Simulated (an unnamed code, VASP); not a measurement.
# Al2O3 (partly crystallised Al2O3) in two plane-wave programs

One calculation is typed for both programs; each brings its own data sets. How far apart do they land? Of the first pair: The structure shown is the start of the unnamed-code relaxation below; VASP solves that cell, so the two are compared at the walk's first step.

Method: plane waves, with VASP 6.6.1 beside it; PBE, in the unnamed code.

### Step 1. Starting point

The cell holds 155 atoms: 62 Al and 93 O. Cell: a = 11.086 Å, b = 10.894 Å, c = 11.784 Å, α = 87.5°, β = 90.1°, γ = 93.6°. As first built, before any earlier steps moved the atoms or strained the cell (in the runner's words): 155 atoms (62 Al, 93 O) placed at random at 3.6 g/cm^3, melted at 5000 K for 10 ps at fixed volume with the Morse and Coulomb pair potential with partial charges (Pedone, Malavasi, Menziani, Cormack and Segre, J. Phys. Chem. B 110, 11780 (2006)). Quenched from 5000 K to 300 K at 20 K/ps and fixed volume, held 5 ps, then minimised at fixed cell.

### Step 2. The unnamed code: relaxation, PBE

The unnamed code runs on its PAW soft_1 files.

The two programs are compared at the cell with which this relaxation starts, whose forces are those of its first step.

File input.yaml:

```yaml
crystal:
  lattice:
    - [11.08077, -0.34445, -0.00847]
    - [-0.34445, 10.88625, 0.24382]
    - [-0.00847, 0.24382, 11.78158]
  atoms:
    - { symbol: Al, position: [0.27093, 0.78579, 0.2634] }
    - { symbol: Al, position: [0.60728, 0.65892, 0.36196] }
    - { symbol: Al, position: [0.83733, 0.15184, 0.60355] }
    - { symbol: Al, position: [0.99559, 0.81556, 0.48934] }
    - { symbol: Al, position: [0.53852, 0.49511, 0.58429] }
    - { symbol: Al, position: [0.41812, 0.46189, 0.13776] }
    - { symbol: Al, position: [0.76241, 0.26805, 0.911] }
    - { symbol: Al, position: [0.12076, 0.04509, 0.12958] }
    - { symbol: Al, position: [0.47092, 0.1121, 0.86493] }
    - { symbol: Al, position: [0.95526, 0.39254, 0.77031] }
    - { symbol: Al, position: [0.97447, 0.67168, 0.78103] }
    - { symbol: Al, position: [0.81998, 0.65191, 0.60983] }
    - { symbol: Al, position: [0.59916, 0.59814, 0.00695] }
    - { symbol: Al, position: [0.3631, 0.54264, 0.44959] }
    - { symbol: Al, position: [0.67136, 0.52123, 0.77035] }
    - { symbol: Al, position: [0.15761, 0.97961, 0.37723] }
    - { symbol: Al, position: [0.88864, 0.04906, 0.3292] }
    - { symbol: Al, position: [0.81601, 0.40988, 0.59851] }
    - { symbol: Al, position: [0.49402, 0.75765, 0.14536] }
    - { symbol: Al, position: [0.47731, 0.3672, 0.88334] }
    - { symbol: Al, position: [0.65379, 0.00703, 0.74291] }
    - { symbol: Al, position: [0.93293, 0.04304, 0.85393] }
    - { symbol: Al, position: [0.18652, 0.18567, 0.81168] }
    - { symbol: Al, position: [0.55267, 0.75775, 0.61915] }
    - { symbol: Al, position: [0.5637, 0.24557, 0.11253] }
    - { symbol: Al, position: [0.84307, 0.89235, 0.64979] }
    - { symbol: Al, position: [0.09937, 0.0449, 0.62679] }
    - { symbol: Al, position: [0.18976, 0.45812, 0.86179] }
    - { symbol: Al, position: [0.77216, 0.26183, 0.36302] }
    - { symbol: Al, position: [0.30149, 0.68301, 0.99898] }
[... 119 atom lines left out ...]
    - { symbol: O, position: [0.5254, 0.12204, 0.20842] }
    - { symbol: O, position: [0.3029, 0.55613, 0.10343] }
    - { symbol: O, position: [0.13363, 0.40261, 0.23221] }
    - { symbol: O, position: [0.31111, 0.06445, 0.10577] }
    - { symbol: O, position: [0.99838, 0.16464, 0.58139] }
    - { symbol: O, position: [0.6708, 0.62997, 0.87429] }
kpoints:
  mp_grid: { grid: [1, 1, 1] }
hamiltonian:
  xc: pbe
  pseudopotentials: { kind: paw, paw: { folder: soft_1 } }
scf:
  occupations: { method: fixed }
output:
  forces: true
  eigenvalues: true
  stress: true
relax:
  f_tol: 0.05
  max_steps: 70
```

Run with:

```bash
> dft run input.yaml --threads 4 --pin off --max-ram 8192MiB --backend cpu --events-out ev --progress --plain --runs-dir out
```

Numbers of over 12 decimals in the logs are rounded to 6 here.

The log of the run:

```text
Warning: output.stress: scf.convergence.dr2_threshold = 1e-7 eV (the SCF's general default) is looser than the 1.08e-8 eV advised for a printed stress (1e-10 eV for each atom of the cell: 155, of which 108 are counted). What an SCF threshold leaves in a stress goes as its square root, and in the free energy as the threshold itself, and one threshold admits the most on a small cell: [figures from the program's tests c [...]
Engine: dft, x86_64-unknown-linux-gnu
Pseudopotentials: kind: paw
Pseudopotential: Al, paw, valence charge 3, recommended cutoff 420 eV (normal), soft_1/Al.paw
Pseudopotential: O, paw, valence charge 6, recommended cutoff 420 eV (normal), soft_1/O.paw
Functional definition: PBE
  parameter kappa = 0.804
  parameter beta = 0.066725
  exchange = pbe_x(kappa = kappa, mu = beta*pi^2/3)
  correlation = pbe_c(beta = beta)
Crystal: 155 atoms, lattice volume = 1419.133 Å³
Basis set: ecut = 420 eV, 27741 PW (Γ), exchange–correlation on 150×150×160 points (8 copies of the dense FFT grid, shifted against one another)
Bands: 527, of which v1, the nominal top of the filled ones, is band 372 counted from 1 (371 counted from 0)
Symmetry: 1 space group operations
Space group: P1 (ITA 1), of the structure as read, at distance tolerance 1.1e-4 Å
k-points: 1
Non-local potential: Al, projectors of the file, l = 0: 2, l = 1: 2, l = 2: 1
Non-local potential: O, projectors of the file, l = 0: 2, l = 1: 2, l = 2: 1
PAW form: soft (Blöchl's): semilocal exchange-correlation on the pseudo side does not see the compensation charge
PAW one-centre angular grid: Al, 110 points (default); XC on 64 Gauss nodes
PAW one-centre angular grid: O, 110 points (default); XC on 64 Gauss nodes
Initial density: superposition of atomic densities (chi_scale 0.1, normalization cell, long waves kept (reshape's long-wave potential 0.08 eV rms))
Initial wavefunctions: pseudopotential atomic-orbital guess
Functional: x = pbe(κ = 0.804, μ = 0.219515), c = pbe(β = 0.066725)
SCF iter   1: F=—  HF=-86381.012891 eV  |F-HF|=—  |Δ(HF+E_count)|=         —  Δρ=1.34e-1  dr2=2.44e2  ethr=3.10e-3  ⟨swp⟩=5.0  Hψ=1805  notcnv=0  defer=151
preconditioner: auto → Resta (q_TF=auto, 2.450 Å⁻¹)  ε∞=3.3  [insulator: Δε(μ)=6.027 eV  Ē_g=17.905 eV  n_scr=358 (ndim 8)  ℏωp=26.9 eV  f_vac=0.000  ε∞_Penn≈3.3]
SCF iter   2: F=—  HF=-86316.356431 eV  |F-HF|=—  |Δ(HF+E_count)|=    6.47e1  Δρ=4.44e-2  dr2=1.49e1  ethr=3.10e-3  ⟨swp⟩=3.0  Hψ=990  notcnv=0  defer=152
SCF iter   3: F=—  HF=-86314.158339 eV  |F-HF|=—  |Δ(HF+E_count)|=    2.20e0  Δρ=2.25e-2  dr2=4.51e0  ethr=2.00e-3  ⟨swp⟩=2.0  Hψ=609  notcnv=0  defer=153
SCF iter   4: F=—  HF=-86313.989476 eV  |F-HF|=—  |Δ(HF+E_count)|=   1.69e-1  Δρ=3.44e-3  dr2=1.16e-1  ethr=6.06e-4  ⟨swp⟩=3.0  Hψ=753  notcnv=0  defer=153
SCF iter   5: F=—  HF=-86313.990852 eV  |F-HF|=—  |Δ(HF+E_count)|=   1.38e-3  Δρ=1.29e-3  dr2=1.54e-2  ethr=1.55e-5  ⟨swp⟩=3.0  Hψ=746  notcnv=0  defer=153
SCF iter   6: F=—  HF=-86314.001201 eV  |F-HF|=—  |Δ(HF+E_count)|=   1.03e-2  Δρ=3.50e-4  dr2=1.48e-3  ethr=2.06e-6  ⟨swp⟩=2.0  Hψ=887  notcnv=0  defer=153
SCF iter   7: F=—  HF=-86314.002652 eV  |F-HF|=—  |Δ(HF+E_count)|=   1.45e-3  Δρ=2.08e-4  dr2=4.66e-4  ethr=1.99e-7  ⟨swp⟩=2.0  Hψ=754  notcnv=0  defer=153
SCF iter   8: F=-86314.002668 eV  HF=-86314.002656 eV  |F-HF|=1.22e-5  |Δ(HF+E_count)|=   3.55e-6  Δρ=3.59e-5  dr2=1.84e-5  ethr=8.40e-9  ⟨swp⟩=24.0  Hψ=4051  notcnv=0
SCF 1 converged in 8 iterations: F = -86314.002668 eV  dr2 = 1.84e-5
  greatest PAW one-centre occupation: 0.867 electrons in one spin orbital (limit 2), on the O atom at site 78 (counted from 0), in its partial waves of l = 0
relax step   1: F+E_penalty+E_count = -86314.00266783 eV  Δ(F+E_penalty+E_count) = +0.000e0 eV  max|allowed force component| = 2.875e-1 eV/Å  Δτ_max = 0.0000 Å  (8 SCF iters, dr2 threshold 6.25e-5 eV, accepted)
Initial density: handed on by an earlier stage of this run
Initial wavefunctions: those handed on with the density
[...]
- { symbol: Al, position: [0.720278, 0.900806, 0.447947] }
    - { symbol: Al, position: [0.643495, 0.013437, 0.236321] }
    - { symbol: Al, position: [0.300753, 0.951215, 0.998514] }
    - { symbol: Al, position: [0.023797, 0.292858, 0.986871] }
    - { symbol: Al, position: [0.634584, 0.261081, 0.724497] }
    - { symbol: Al, position: [0.368186, 0.089311, 0.247187] }
    - { symbol: Al, position: [0.776366, 0.766690, 0.897502] }
    - { symbol: Al, position: [0.208447, 0.821336, 0.770514] }
    - { symbol: Al, position: [0.478447, 0.840299, 0.859851] }
    - { symbol: Al, position: [0.301036, 0.213749, 0.018703] }
    - { symbol: Al, position: [0.352275, 0.346278, 0.692076] }
    - { symbol: Al, position: [0.137398, 0.538164, 0.115176] }
    - { symbol: Al, position: [0.361023, 0.604547, 0.733975] }
    - { symbol: Al, position: [0.036142, 0.797044, 0.985481] }
    - { symbol: O, position: [0.887612, 0.394707, 0.919418] }
    - { symbol: O, position: [0.160111, 0.828750, 0.466062] }
    - { symbol: O, position: [0.835745, 0.759128, 0.744331] }
    - { symbol: O, position: [0.553638, 0.376217, 0.215526] }
    - { symbol: O, position: [0.665396, 0.893549, 0.632552] }
    - { symbol: O, position: [0.799106, 0.049347, 0.479827] }
    - { symbol: O, position: [0.898346, 0.901153, 0.941023] }
    - { symbol: O, position: [0.647414, 0.624617, 0.641453] }
    - { symbol: O, position: [0.301653, 0.097263, 0.890453] }
    - { symbol: O, position: [0.475066, 0.479262, 0.749075] }
    - { symbol: O, position: [0.830349, 0.519646, 0.722454] }
    - { symbol: O, position: [0.994663, 0.667406, 0.613119] }
    - { symbol: O, position: [0.468081, 0.739448, 0.747462] }
    - { symbol: O, position: [0.830027, 0.289161, 0.505142] }
    - { symbol: O, position: [0.481397, 0.991346, 0.748769] }
    - { symbol: O, position: [0.907374, 0.660160, 0.929912] }
    - { symbol: O, position: [0.515567, 0.760885, 0.289477] }
    - { symbol: O, position: [0.473562, 0.225696, 0.983843] }
    - { symbol: O, position: [0.233327, 0.701355, 0.671915] }
    - { symbol: O, position: [0.949626, 0.035223, 0.165212] }
    - { symbol: O, position: [0.649694, 0.392383, 0.627205] }
    - { symbol: O, position: [0.545145, 0.596170, 0.161735] }
    - { symbol: O, position: [0.541131, 0.516489, 0.421903] }
    - { symbol: O, position: [0.342023, 0.711654, 0.392399] }
[...]
- { symbol: O, position: [0.659290, 0.138240, 0.625677] }
    - { symbol: O, position: [0.135724, 0.934139, 0.018012] }
    - { symbol: O, position: [0.525167, 0.125839, 0.209174] }
    - { symbol: O, position: [0.303299, 0.558091, 0.104467] }
    - { symbol: O, position: [0.133948, 0.401124, 0.230528] }
    - { symbol: O, position: [0.310004, 0.063297, 0.106545] }
    - { symbol: O, position: [0.999970, 0.164890, 0.581837] }
    - { symbol: O, position: [0.669965, 0.631708, 0.874571] }
```

Wall time 79 s (4 threads of Intel Xeon Platinum 8488C (Sapphire Rapids), shared host); peak memory 2.2 GiB.

### Step 3. VASP: single point, PBE, start cell, pair 1

The same cell, functional and mesh now go to VASP, with its own data sets.

Lines of VASP's logs that name or quote its potential files are left out.

File INCAR:

```
SYSTEM = Al2O3
PREC = Accurate
ENCUT = 520
EDIFF = 1E-06
NELM = 120
ISMEAR = 0
SIGMA = 0.01
LREAL = Auto
ALGO = Normal
GGA = PE
NBANDS = 480
LORBIT = 11
LWAVE = .FALSE.
LCHARG = .FALSE.
ISIF = 2
LASPH = .TRUE.
GGA_COMPAT = .FALSE.
EFERMI = MIDGAP
```

File POSCAR:

```
Al2O3
1.0
   11.0807700000     -0.3444500000     -0.0084700000
   -0.3444500000     10.8862500000      0.2438200000
   -0.0084700000      0.2438200000     11.7815800000
Al O
62 93
Direct
    0.2709284766      0.7857892655      0.2634030092
    0.6072799476      0.6589159675      0.3619622130
    0.8373256618      0.1518391827      0.6035498396
    0.9955865218      0.8155626809      0.4893386222
    0.5385177048      0.4951136693      0.5842885785
    0.4181175375      0.4618883527      0.1377594378
    0.7624061312      0.2680529249      0.9109984328
    0.1207614715      0.0450938289      0.1295775331
    0.4709183492      0.1120973963      0.8649312818
    0.9552617748      0.3925431328      0.7703110449
    0.9744699197      0.6716844729      0.7810313771
    0.8199805256      0.6519097764      0.6098330269
    0.5991630302      0.5981387616      0.0069461582
    0.3630994515      0.5426433188      0.4495889480
    0.6713578549      0.5212284577      0.7703466325
    0.1576084367      0.9796129602      0.3772317220
    0.8886375678      0.0490643090      0.3291972639
    0.8160129895      0.4098791917      0.5985084246
    0.4940182258      0.7576459498      0.1453586954
    0.4773101515      0.3672002866      0.8833375526
    0.6537916533      0.0070329871      0.7429073887
    0.9329277510      0.0430398448      0.8539268861
    0.1865239314      0.1856694071      0.8116831480
    0.5526736541      0.7577456026      0.6191468048
    0.5637008533      0.2455693475      0.1125315813
    0.8430708582      0.8923516963      0.6497912521
    0.0993680997      0.0449009571      0.6267914742
    0.1897611654      0.4581230843      0.8617865946
    0.7721631744      0.2618313079      0.3630158699
    0.3014883304      0.6830062854      0.9989766240
[... 119 atom lines left out ...]
    0.5253968751      0.1220398628      0.2084180859
    0.3028974014      0.5561340870      0.1034300092
    0.1336320309      0.4026099711      0.2322071828
    0.3111060134      0.0644456954      0.1057686591
    0.9983814697      0.1646423300      0.5813917317
    0.6708015492      0.6299679801      0.8742870563
```

File KPOINTS:

```
Automatic mesh
0
Gamma
1 1 1
0 0 0
```

PAW data sets: Al and O (PBE family, release 64).

Run with:

```bash
> export OMP_NUM_THREADS=4
> mpirun -np 1 vasp_gam
```

The log of the run:

```text
[banner, memory and clock lines left out]
running    1 mpi-ranks, on    1 nodes
[...]
Offloading initialized ...    1 GPUs detected
[...]
LDA part: xc-table for (Slater+PW92), standard interpolation
 POSCAR, INCAR and KPOINTS ok, starting setup
[...]
entering main loop
       N       E                     dE             d eps       ncg     rms          rms(c)
DAV:   1     0.640501876475E+04    0.64050E+04   -0.44871E+05   968   0.156E+03
DAV:   2    -0.776650702375E+03   -0.71817E+04   -0.69626E+04  1176   0.375E+02
DAV:   3    -0.127644176731E+04   -0.49979E+03   -0.49668E+03  1160   0.103E+02
DAV:   4    -0.128433565773E+04   -0.78939E+01   -0.78684E+01  1136   0.144E+01
[...]
DAV:  17    -0.114373726204E+04    0.21347E-05   -0.17946E-05  1160   0.109E-02    0.870E-03
DAV:  18    -0.114373726185E+04    0.18417E-06   -0.10210E-05  1064   0.564E-03    0.391E-03
DAV:  19    -0.114373726131E+04    0.54268E-06   -0.13066E-06   640   0.254E-03
   1 F= -.11437373E+04 E0= -.11437373E+04  d E =0.000000E+00
```

Hardware: 1 × NVIDIA H100 80GB HBM3 (shared with other runs) with 1 MPI rank × 4 threads of AMD EPYC 7R13 (Zen 3), shared host.

Parts of OUTCAR (step 3):

```text
  FREE ENERGIE OF THE ION-ELECTRON SYSTEM (eV)
  ---------------------------------------------------
  free  energy   TOTEN  =     -1143.7372613116 eV

  energy  without entropy=    -1143.7372613116  energy(sigma->0) =    -1143.73726131
```

The run ends at a pressure of 6.83 GPa, with forces up to 0.39 eV/Å.

### Step 4. Differences

Known differences besides the potentials themselves: fixed occupations in the unnamed code, narrow Gaussian smearing in VASP; the cutoff is 420 eV in the unnamed code and 520 eV in VASP (PREC = Accurate, projectors in real space). Total energies have different zeros and are not compared.

Forces on 10 of the 155 atoms, those with the largest forces and the largest differences (eV/Å; atoms numbered as in POSCAR):

| atom | unnamed code x, y, z | VASP x, y, z |
| --- | --- | --- |
| Al17 | 0.000, 0.127, -0.080 | 0.025, 0.128, -0.078 |
| Al49 | -0.049, -0.092, 0.071 | -0.040, -0.121, 0.079 |
| Al50 | -0.031, 0.038, 0.045 | -0.059, 0.041, 0.036 |
| O73 | 0.170, 0.007, 0.166 | 0.180, 0.002, 0.182 |
| O107 | 0.100, -0.072, 0.237 | 0.106, -0.071, 0.251 |
| O110 | -0.055, 0.229, -0.165 | -0.060, 0.250, -0.167 |
| O117 | 0.174, 0.218, -0.118 | 0.183, 0.207, -0.113 |
| O124 | -0.057, 0.172, 0.179 | -0.057, 0.173, 0.185 |
| O130 | 0.130, -0.287, -0.190 | 0.133, -0.292, -0.199 |
| O131 | -0.080, -0.271, 0.239 | -0.095, -0.285, 0.243 |

The forces differ by 7.8 meV/Å r.m.s., which is 8.7 % of the r.m.s. force of 0.090 eV/Å (both taken over all components).

### Step 5. The unnamed code: relaxation, PBE

This run makes the geometry at which the two programs are then compared.

The structure compared here is the end of the unnamed-code relaxation.

This is the run of step 2 again, met here at its other cell.

### Step 6. VASP: single point, PBE, relaxed atoms in a fixed cell, pair 2

The same cell, functional and mesh now go to VASP, with its own data sets.

INCAR: that of step 3 with these lines changed.

```diff
@@ -2,3 +2,3 @@
 PREC = Accurate
-ENCUT = 520
+ENCUT = 600
 EDIFF = 1E-06
```

File POSCAR:

```
Al2O3
1.0
   11.0807700000     -0.3444500000     -0.0084700000
   -0.3444500000     10.8862500000      0.2438200000
   -0.0084700000      0.2438200000     11.7815800000
Al O
62 93
Direct
    0.2708000000      0.7859000000      0.2625500000
    0.6083600000      0.6595400000      0.3574200000
    0.8384900000      0.1511900000      0.6045700000
    0.9976200000      0.8136300000      0.4898400000
    0.5400100000      0.4960800000      0.5832000000
    0.4180100000      0.4630300000      0.1415800000
    0.7624700000      0.2676700000      0.9104700000
    0.1197300000      0.0435300000      0.1304700000
    0.4695100000      0.1113800000      0.8643200000
    0.9552900000      0.3930100000      0.7705400000
    0.9717800000      0.6711100000      0.7811300000
    0.8189300000      0.6525400000      0.6084600000
    0.6002500000      0.5995000000      0.0086000000
    0.3656600000      0.5442700000      0.4470500000
    0.6704500000      0.5222900000      0.7708900000
    0.1601500000      0.9787600000      0.3770900000
    0.8935700000      0.0516300000      0.3261600000
    0.8165900000      0.4103100000      0.5985200000
    0.4935900000      0.7596400000      0.1427600000
    0.4773500000      0.3675500000      0.8840900000
    0.6542300000      0.0066900000      0.7432200000
    0.9326200000      0.0394900000      0.8568400000
    0.1860000000      0.1844300000      0.8125500000
    0.5524100000      0.7594800000      0.6175200000
    0.5624200000      0.2494000000      0.1119500000
    0.8426800000      0.8923700000      0.6489100000
    0.1010100000      0.0451700000      0.6272000000
    0.1891200000      0.4575500000      0.8621300000
    0.7728900000      0.2606300000      0.3641000000
    0.3005800000      0.6835400000      0.9980100000
[... 119 atom lines left out ...]
    0.5251700000      0.1258400000      0.2091700000
    0.3033000000      0.5580900000      0.1044700000
    0.1339500000      0.4011200000      0.2305300000
    0.3100000000      0.0633000000      0.1065400000
    0.9999700000      0.1648900000      0.5818400000
    0.6699700000      0.6317100000      0.8745700000
```

KPOINTS is that of step 3.

The log of the run:

```text
[... set-up lines as in an earlier step ...]
 entering main loop
       N       E                     dE             d eps       ncg     rms          rms(c)
DAV:   1     0.688215739836E+04    0.68822E+04   -0.48656E+05   968   0.175E+03
DAV:   2    -0.727722757334E+03   -0.76099E+04   -0.73635E+04  1184   0.394E+02
DAV:   3    -0.127378977343E+04   -0.54607E+03   -0.54247E+03  1160   0.109E+02
DAV:   4    -0.128287705244E+04   -0.90873E+01   -0.90569E+01  1144   0.155E+01
[...]
DAV:  16    -0.114426663668E+04    0.15060E-04   -0.65299E-05  1160   0.190E-02    0.178E-02
DAV:  17    -0.114426663333E+04    0.33496E-05   -0.28700E-05  1152   0.126E-02    0.736E-03
DAV:  18    -0.114426663348E+04   -0.14401E-06   -0.87151E-06  1056   0.505E-03
   1 F= -.11442666E+04 E0= -.11442666E+04  d E =0.000000E+00
```

Parts of OUTCAR (step 6):

```text
  FREE ENERGIE OF THE ION-ELECTRON SYSTEM (eV)
  ---------------------------------------------------
  free  energy   TOTEN  =     -1144.2666334754 eV

  energy  without entropy=    -1144.2666334754  energy(sigma->0) =    -1144.26663348
```

The run ends at a pressure of 4.85 GPa, with forces up to 0.034 eV/Å.

### Step 7. Differences

What differs besides the data sets and the points named for the pairs above, as far as they apply: the cutoff is 420 eV in the unnamed code and 600 eV in VASP (PREC = Accurate, projectors in real space). Total energies have different zeros and are not compared.

The two programs side by side:

```csv
quantity,unnamed code,VASP,difference
pressure (GPa),5.17,4.85,+0.32
gap on the k mesh (eV),4.210,4.195,+0.016
```

The largest component of a force difference here is 28 meV/Å. A gap on the mesh is an upper bound, since the band edges may lie between its points.

### Step 8. Results

```json
{
  "r.m.s. force difference (single point, PBE, start cell, pair 1)": "7.8 meV/Å",
  "difference in gap on the k mesh (single point, PBE, relaxed atoms in a fixed cell, pair 2)": "0.016 eV",
  "r.m.s. force difference (single point, PBE, relaxed atoms in a fixed cell, pair 2)": "7.2 meV/Å"
}
```

**Reading.** The r.m.s. force difference is 7.8 meV/Å (single point, PBE, start cell, pair 1), within the 12 meV/Å picked in this series as the mark of a large difference. Such differences can come from data sets, numerical settings and the points named under the comparisons, not from the functional's error against experiment.

[Lines on the potential files, build, host, timing and source positions are cut from VASP's logs without a mark.]

[Logs are printed without paths, hosts, clocks, repeated set-up lines and the standing remarks that a program may print on its own settings, such as how far it seeks lower states.]

[Hosts, paths, dates, database ids (printed as entryN), source tags and the programs' standing remarks are cut or masked in the printed files.]

[VASP runs that did not converge can be left out without a line of their own.]
